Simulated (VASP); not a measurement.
# As2Ru (Pnnm) in VASP: single point with PBE

Aim: the single point of As2Ru with PBE.

Program: VASP 6.6.1. These are calculated values, not measurements. Logs are shortened: lines on timing, memory, paths and dates and some standing lists are left out, and cuts for length are marked.

### Step 1. The structure

It takes space group Pnnm (No. 58, orthorhombic). The conventional cell has a = 5.436 Å, b = 6.206 Å, c = 3.001 Å, α = 90.00°, β = 90.00°, γ = 90.00°. As (site symmetry m) has 3 Ru at 2.46 to 2.48 Å and 1 As at 2.49 Å as nearest neighbours. Ru (site symmetry 2/m) has 6 As at 2.46 to 2.48 Å as nearest neighbours.

The cell is a database's computed one.

### Step 2. Single point, PBE

INCAR reads:

```
PREC = Accurate
ENCUT = 520
EDIFF = 1E-6
ISMEAR = 0
SIGMA = 0.1
LREAL = False
LASPH = True
NELM = 100
ALGO = Fast
ISIF = 2
LWAVE = False
LCHARG = False
GGA = PE
NBANDS = 33
```

KPOINTS reads:

```
Automatic mesh
0
Gamma
  4 4 6
```

POSCAR reads:

```
As2Ru
1.0
    5.4355630900      0.0000000000      0.0000000000
    0.0000000000      6.2059474000      0.0000000000
    0.0000000000      0.0000000000      3.0011458400
As Ru
4 2
Direct
    0.3292248200      0.8663467800      0.5000000000
    0.6707751800      0.1336532200      0.5000000000
    0.1707751800      0.3663467800      0.0000000000
    0.8292248200      0.6336532200      0.0000000000
    0.5000000000      0.5000000000      0.5000000000
    0.0000000000      0.0000000000      0.0000000000
```

Potentials or basis: VASP PAW PBE potentials, release 64 (As, Ru_pv).

On the command line:

```sh
cat potpaw_PBE.64/As/POTCAR potpaw_PBE.64/Ru_pv/POTCAR > POTCAR
mpirun -np 1 vasp_std > vasp.out
```

OUTCAR:

```text
PREC = Accurate
   ENCUT = 520
   EDIFF = 1E-6
   ISMEAR = 0
   LREAL = False
   LASPH = True
   NELM = 100
   ISIF = 2
   GGA = PE

 ion  position               nearest neighbor table
   1  0.329  0.866  0.500-   5 2.46   6 2.48   6 2.48   2 2.49
   2  0.671  0.134  0.500-   5 2.46   6 2.48   6 2.48   1 2.49
   3  0.171  0.366  0.000-   6 2.46   5 2.48   5 2.48   4 2.49
   4  0.829  0.634  0.000-   6 2.46   5 2.48   5 2.48   3 2.49
   5  0.500  0.500  0.500-   1 2.46   2 2.46   3 2.48   4 2.48   3 2.48   4 2.48
   6  0.000  0.000  0.000-   3 2.46   4 2.46   1 2.48   2 2.48   1 2.48   2 2.48

  LATTYP: Found a simple orthorhombic cell.
 ALAT       =     3.0011458400
 B/A-ratio  =     1.8111625958
 C/A-ratio  =     2.0678593214

  Lattice vectors:

 A1 = (   0.0000000000,   0.0000000000,   3.0011458400)
 A2 = (   5.4355630900,   0.0000000000,   0.0000000000)
 A3 = (   0.0000000000,   6.2059474000,   0.0000000000)

Analysis of symmetry for initial positions (statically):
=====================================================================
 Subroutine PRICEL returns:
 Original cell was already a primitive cell.

 Routine SETGRP: Setting up the symmetry group for a
 simple orthorhombic supercell.

 Subroutine GETGRP returns: Found  8 space group operations
 (whereof  4 operations were pure point group operations)
 out of a pool of  8 trial point group operations.

The static configuration has the point symmetry C_2h.
 The point group associated with its full space group is D_2h.

Analysis of symmetry for dynamics (positions and initial velocities):
=====================================================================
 Subroutine PRICEL returns:
 Original cell was already a primitive cell.

 Routine SETGRP: Setting up the symmetry group for a
 simple orthorhombic supercell.

 Subroutine GETGRP returns: Found  8 space group operations
 (whereof  4 operations were pure point group operations)
 out of a pool of  8 trial point group operations.

The dynamic configuration has the point symmetry C_2h.
 The point group associated with its full space group is D_2h.

 Subroutine INISYM returns: Found  8 space group operations
 (whereof  4 operations are pure point group operations),
 and found     1 'primitive' translations

----------------------------------------------------------------------------------------

                                     Primitive cell

  volume of cell :     101.2371

  direct lattice vectors                    reciprocal lattice vectors
     5.435563090  0.000000000  0.000000000     0.183973580  0.000000000  0.000000000
     0.000000000  6.205947400  0.000000000     0.000000000  0.161135752  0.000000000
     0.000000000  0.000000000  3.001145840     0.000000000  0.000000000  0.333206066

  length of vectors
     5.435563090  6.205947400  3.001145840     0.183973580  0.161135752  0.333206066

  position of ions in fractional coordinates (direct lattice)
     0.329224820  0.866346780  0.500000000
     0.670775180  0.133653220  0.500000000
     0.170775180  0.366346780  0.000000000
     0.829224820  0.633653220  0.000000000
     0.500000000  0.500000000  0.500000000
     0.000000000  0.000000000  0.000000000

  ion indices of the primitive-cell ions
   primitive index   ion index
                 1           1
                 2           2
                 3           3
                 4           4
                 5           5
                 6           6

----------------------------------------------------------------------------------------

 KPOINTS: Automatic mesh

Automatic generation of k-mesh.
 Grid dimensions read from file:
 generate k-points for:    4    4    6

 Generating k-lattice:

  Cartesian coordinates                     Fractional coordinates (reciprocal lattice)
     0.045993395  0.000000000  0.000000000     0.250000000  0.000000000  0.000000000
     0.000000000  0.040283938  0.000000000     0.000000000  0.250000000  0.000000000
     0.000000000  0.000000000  0.055534344     0.000000000  0.000000000  0.166666667

  Length of vectors
     0.045993395  0.040283938  0.055534344

  Shift w.r.t. Gamma in fractional coordinates (k-lattice)
     0.000000000  0.000000000  0.000000000

 Subroutine IBZKPT returns following result:
 ===========================================

 Found     36 irreducible k-points:

 Following reciprocal coordinates:
            Coordinates               Weight
  0.000000  0.000000  0.000000      1.000000
  0.250000  0.000000  0.000000      2.000000
  0.500000  0.000000  0.000000      1.000000
  0.000000  0.250000  0.000000      2.000000
  0.250000  0.250000  0.000000      4.000000
  0.500000  0.250000  0.000000      2.000000
[... 16 lines left out ...]
  0.250000  0.250000  0.333333      8.000000
  0.500000  0.250000  0.333333      4.000000
 [... further k-points ...]
   k-points           NKPTS =     36   k-points in BZ     NKDIM =     36   number of bands    NBANDS=     33
   number of dos      NEDOS =    301   number of ions     NIONS =      6
   total plane-waves  NPLWV =  46080
   dimension x,y,z NGX =    40 NGY =   48 NGZ =   24
   dimension x,y,z NGXF=    80 NGYF=   96 NGZF=   48
   ions per type =               4   2
   NGX,Y,Z   is equivalent  to a cutoff of  12.23, 12.86, 13.29 a.u.
   NGXF,Y,Z  is equivalent  to a cutoff of  24.47, 25.72, 26.59 a.u.
 SYSTEM =  unknown system
   PREC   = accura    normal or accurate (medium, high low for compatibility)
   ISTART =      0    job   : 0-new  1-cont  2-samecut
   ICHARG =      2    charge: 1-file 2-atom 10-const
   ISPIN  =      1    spin polarized calculation?
   LNONCOLLINEAR =      F non collinear calculations
   LSORBIT =      F    spin-orbit coupling
   LASPH  =      T    aspherical Exc in radial PAW
   ENCUT  =  520.0 eV  38.22 Ry    6.18 a.u.  10.11 11.54  5.58*2*pi/ulx,y,z
   NELM   =    100;   NELMIN=  2; NELMDL= -5     # of ELM steps
   EDIFF  = 0.1E-05   stopping-criterion for ELM
   LREAL  =      F    real-space projection
   EDIFFG = 0.1E-04   stopping-criterion for IOM
   NSW    =      0    number of steps for IOM
   IBRION =     -1    ionic relax: 0-MD 1-quasi-New 2-CG
   NFREE  =      0    steps in history (QN), initial steepest desc. (CG)
   ISIF   =      2    stress and relaxation
   ISYM   =      2    0-nonsym 1-usesym 2-fastsym
   POTIM  = 0.5000    time-step for ionic-motion
   TEBEG  =    0.0;   TEEND  =   0.0 temperature during run
   PSTRESS=    0.0 pullay stress
   NELECT =      48.0000    total number of electrons
   NUPDOWN=      -1.0000    fix difference up-down
   EMIN   =  10.00;   EMAX   =-10.00  energy-range for DOS
   EFERMI =   0.00;   METHOD = LEGACY
   ISMEAR =     0;   SIGMA  =   0.10  broadening in eV -4-tet -1-fermi 0-gaus
   EFERMI_NEDOS =   21; number of points for ismear=-14 and -15
   IALGO  =     68    algorithm
   IMIX   =      4    mixing-type and parameters
     AMIX     =   0.40;   BMIX     =  1.00
     AMIX_MAG =   1.60;   BMIX_MAG =  1.00
  volume/ion in A,a.u.               =      16.87       113.86
  Fermi-wavevector in a.u.,A,eV,Ry     =   1.276562  2.412353 22.172206  1.629611
  Thomas-Fermi vector in A             =   2.409211
   LORBIT       =      0    0 simple, 1 ext, 2 COOP (PROOUT), +10 PAW based schemes
   GGA     = PE    functional components
   LHFCALC =     F    Hartree Fock is set to
   AEXX    =    0.0000 exact exchange contribution
   IVDW    =     0    specifies the selected vdW correction
   LEPSILON=     F    determine dielectric tensor
   LRPA    =     F    only Hartree local field effects (RPA)
 non-spin polarized calculation
 RMM-DIIS sequential band-by-band and
 Gauss-broadening in eV      SIGMA  =   0.10
  energy-cutoff  :      520.00
  volume of cell :      101.24
 maximum number of plane-waves:      2752
   NGX = 21   NGY = 23   NGZ = 11

 number of electron      48.0000005 magnetization

 Free energy of the ion-electron system (eV)
  ---------------------------------------------------
  ext. energy  EPLUGINS =         0.00000000
  ---------------------------------------------------
  free energy    TOTEN  =       -39.41870473 eV

  energy without entropy =      -39.41870325  energy(sigma->0) =      -39.41870399

 E-fermi :   7.8682     XC(G=0): -11.6080

 val. band max:        7.5843513247   @ k =   0.5000   0.5000   0.1667
 cond. band min:       8.1410244556   @ k =   0.0000   0.0000   0.3333
 fundamental gap:      0.5566731310
 Fermi energy:         7.8682125996

 k-point     1 :       0.0000    0.0000    0.0000
  band No.  band energies     occupation
      1     -34.7274      2.00000
      2     -34.7248      2.00000
      3     -34.6594      2.00000
      4     -34.6580      2.00000
      5     -34.4357      2.00000
      6     -34.4308      2.00000
[... 25 lines left out ...]
     32      14.1427      0.00000
     33      14.3978      0.00000

 k-point     2 :       0.2500    0.0000    0.0000
  band No.  band energies     occupation
      1     -34.7271      2.00000
      2     -34.7252      2.00000
      3     -34.6592      2.00000
      4     -34.6582      2.00000
      5     -34.4350      2.00000
      6     -34.4315      2.00000
[... 25 lines left out ...]
     32      13.7596      0.00000
     33      14.5563      0.00000

 k-point     3 :       0.5000    0.0000    0.0000
  band No.  band energies     occupation
      1     -34.7262      2.00000
      2     -34.7262      2.00000
      3     -34.6587      2.00000
      4     -34.6587      2.00000
      5     -34.4333      2.00000
      6     -34.4333      2.00000
[... 25 lines left out ...]
     32      12.7879      0.00000
     33      14.9396      0.00000

 k-point     4 :       0.0000    0.2500    0.0000
  band No.  band energies     occupation
      1     -34.7271      2.00000
      2     -34.7252      2.00000
      3     -34.6592      2.00000
      4     -34.6582      2.00000
      5     -34.4350      2.00000
      6     -34.4316      2.00000
[... 25 lines left out ...]
     32      14.2224      0.00000
     33      16.0447      0.00000

 k-point     5 :       0.2500    0.2500    0.0000
  band No.  band energies     occupation
      1     -34.7268      2.00000
      2     -34.7255      2.00000
      3     -34.6590      2.00000
      4     -34.6584      2.00000
      5     -34.4345      2.00000
      6     -34.4321      2.00000
[... 604 lines left out ...]
 k-point    22 :       0.0000    0.2500    0.3333
  band No.  band energies     occupation
      1     -34.8040      2.00000
      2     -34.8036      2.00000
      3     -34.7067      2.00000
      4     -34.7057      2.00000
      5     -34.4204      2.00000
      6     -34.4187      2.00000
[... 25 lines left out ...]
     32      12.9245      0.00000
     33      14.2360      0.00000

 k-point    23 :       0.2500    0.2500    0.3333
  band No.  band energies     occupation
      1     -34.8040      2.00000
      2     -34.8036      2.00000
      3     -34.7066      2.00000
      4     -34.7059      2.00000
      5     -34.4202      2.00000
      6     -34.4190      2.00000
[... 25 lines left out ...]
     32      12.8244      0.00000
     33      14.3801      0.00000

 k-point    24 :       0.5000    0.2500    0.3333
  band No.  band energies     occupation
      1     -34.8038      2.00000
      2     -34.8038      2.00000
      3     -34.7063      2.00000
      4     -34.7063      2.00000
      5     -34.4196      2.00000
      6     -34.4196      2.00000
[... 25 lines left out ...]
     32      12.7201      0.00000
     33      15.0173      0.00000

 [... further k-points ...]

------------------------ aborting loop because EDIFF is reached ----------------------------------------

  FORCE on cell =-STRESS in cart. coord.  units (eV):
  Direction    XX          YY          ZZ          XY          YZ          ZX
  --------------------------------------------------------------------------------------
  -------------------------------------------------------------------------------------
  Total        2.5874907      1.8892331      1.4316959      0.0000000      0.0000000      0.0000000
  in kB       40.9495993     29.8989818     22.6580032      0.0000000      0.0000000      0.0000000
  external PRESSURE =      31.1688615 kB  Pullay stress =       0.0000000 kB

 VOLUME and BASIS-vectors are now :
 -----------------------------------------------------------------------------
  energy-cutoff  :      520.00
  volume of cell :      101.24
      direct lattice vectors                 reciprocal lattice vectors
     5.435563090  0.000000000  0.000000000     0.183973580  0.000000000  0.000000000
     0.000000000  6.205947400  0.000000000     0.000000000  0.161135752  0.000000000
     0.000000000  0.000000000  3.001145840     0.000000000  0.000000000  0.333206066

 POSITION                                       TOTAL-FORCE (eV/Angst)
 -----------------------------------------------------------------------------------
      1.78952      5.37650      1.50057         0.019746     -0.141492      0.000000
      3.64604      0.82944      1.50057        -0.019746      0.141492      0.000000
      0.92826      2.27353      0.00000        -0.019746     -0.141492      0.000000
      4.50730      3.93242      0.00000         0.019746      0.141492      0.000000
      2.71778      3.10297      1.50057         0.000000      0.000000      0.000000
      0.00000      0.00000      0.00000         0.000000      0.000000      0.000000
 -----------------------------------------------------------------------------------
    total drift:                               -0.000000      0.000000     -0.000000

  FREE ENERGIE OF THE ION-ELECTRON SYSTEM (eV)
  ---------------------------------------------------
  free  energy   TOTEN  =       -39.4187047305 eV

  energy  without entropy=      -39.4187032478  energy(sigma->0) =      -39.41870399
```

It took 86 s on 1 thread of Intel Xeon Platinum 8488C (Sapphire Rapids), shared host; peak memory 0.26 GiB.

Results:

| Item | Value |
| --- | --- |
| Free energy | -39.4187 eV |
| Pressure | 3.1 GPa |
| Largest force | 0.143 eV/Å |
| Band gap on the k mesh | 0.56 eV, indirect (least direct gap 0.99 eV) |

Forces on the atoms (eV/Å):
```
As   0.020 -0.141  0.000
As  -0.020  0.141  0.000
As  -0.020 -0.141  0.000
As   0.020  0.141  0.000
Ru   0.000  0.000  0.000
Ru   0.000  0.000  0.000
```

A k mesh can miss the band edges. A hybrid or GW would open this gap; PBE tends to underestimate it.
